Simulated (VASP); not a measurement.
Wanted: the native input for a VASP 6.6.1 run.

```
Task                   : relaxation of cell and atoms
Functional             : PBEsol
Potentials or basis    : VASP PAW PBE potentials, release 64 (Sr_sv, Mg)
Cutoff                 : 600 eV
k mesh                 : 5 × 5 × 5
Occupations            : fermi-dirac, width 0.15 eV
Spin                   : no spin polarisation
Dipole correction      : no
Further INCAR settings : ALGO = Normal; EDIFF = 1e-07; IBRION = 2; EDIFFG = -0.05; NSW = 60; ISIF = 3
```

The structure of SrMg3 lies in POSCAR:

```
SrMg3
1.0
    4.9425260000      0.0000000000      0.0000000000
    0.0000000000      4.9425260000      0.0000000000
    0.0000000000      0.0000000000      4.9425260000
Sr Mg
1 3
Direct
    0.0000000000      0.0000000000      0.0000000000
    0.5000000000      0.5000000000      0.0000000000
    0.5000000000      0.0000000000      0.5000000000
    0.0000000000      0.5000000000      0.5000000000
```

One way to write it, as run:

INCAR

```
PREC = Accurate ; ENCUT = 600
EDIFF = 1E-7 ; ISMEAR = -1
SIGMA = 0.15 ; LREAL = F
LASPH = T ; NELM = 100
ALGO = Normal ; ISIF = 3
LWAVE = F ; LCHARG = F
GGA = PS ; IBRION = 2
NSW = 60 ; EDIFFG = -0.05
```

KPOINTS

```
Automatic mesh
0
Gamma
  5 5 5
```

Potentials or basis: VASP PAW PBE potentials, release 64 (Sr_sv, Mg).

The run is started by

```console
$ cat potpaw_PBE.64/Sr_sv/POTCAR potpaw_PBE.64/Mg/POTCAR > POTCAR
$ mpirun -np 1 vasp_std > vasp.out
```

It gave:

```yaml
Relaxed_volume: 29.58 Å³/atom
Relaxed_cell: a = 4.909 Å, b = 4.909 Å, c = 4.909 Å, α = 90.00°, β = 90.00°, γ = 90.00°
Space_group_after_relaxing_to_0.1_Å: Pm-3m (No. 221)
Energy_gained_by_relaxing: 1.9 meV/atom
Ionic_steps: 2
Pressure_after_relaxing: -0.2 GPa
Band_gap_on_the_k_mesh: zero (bands 8 and 9 overlap by 0.74 eV)
```

Caveat: the PAW data sets were made with another functional, which shifts forces and pressure a little.

Run time: 61 s on 1 thread of Intel Xeon 8259CL (shared host), peak memory 0.25 GiB.
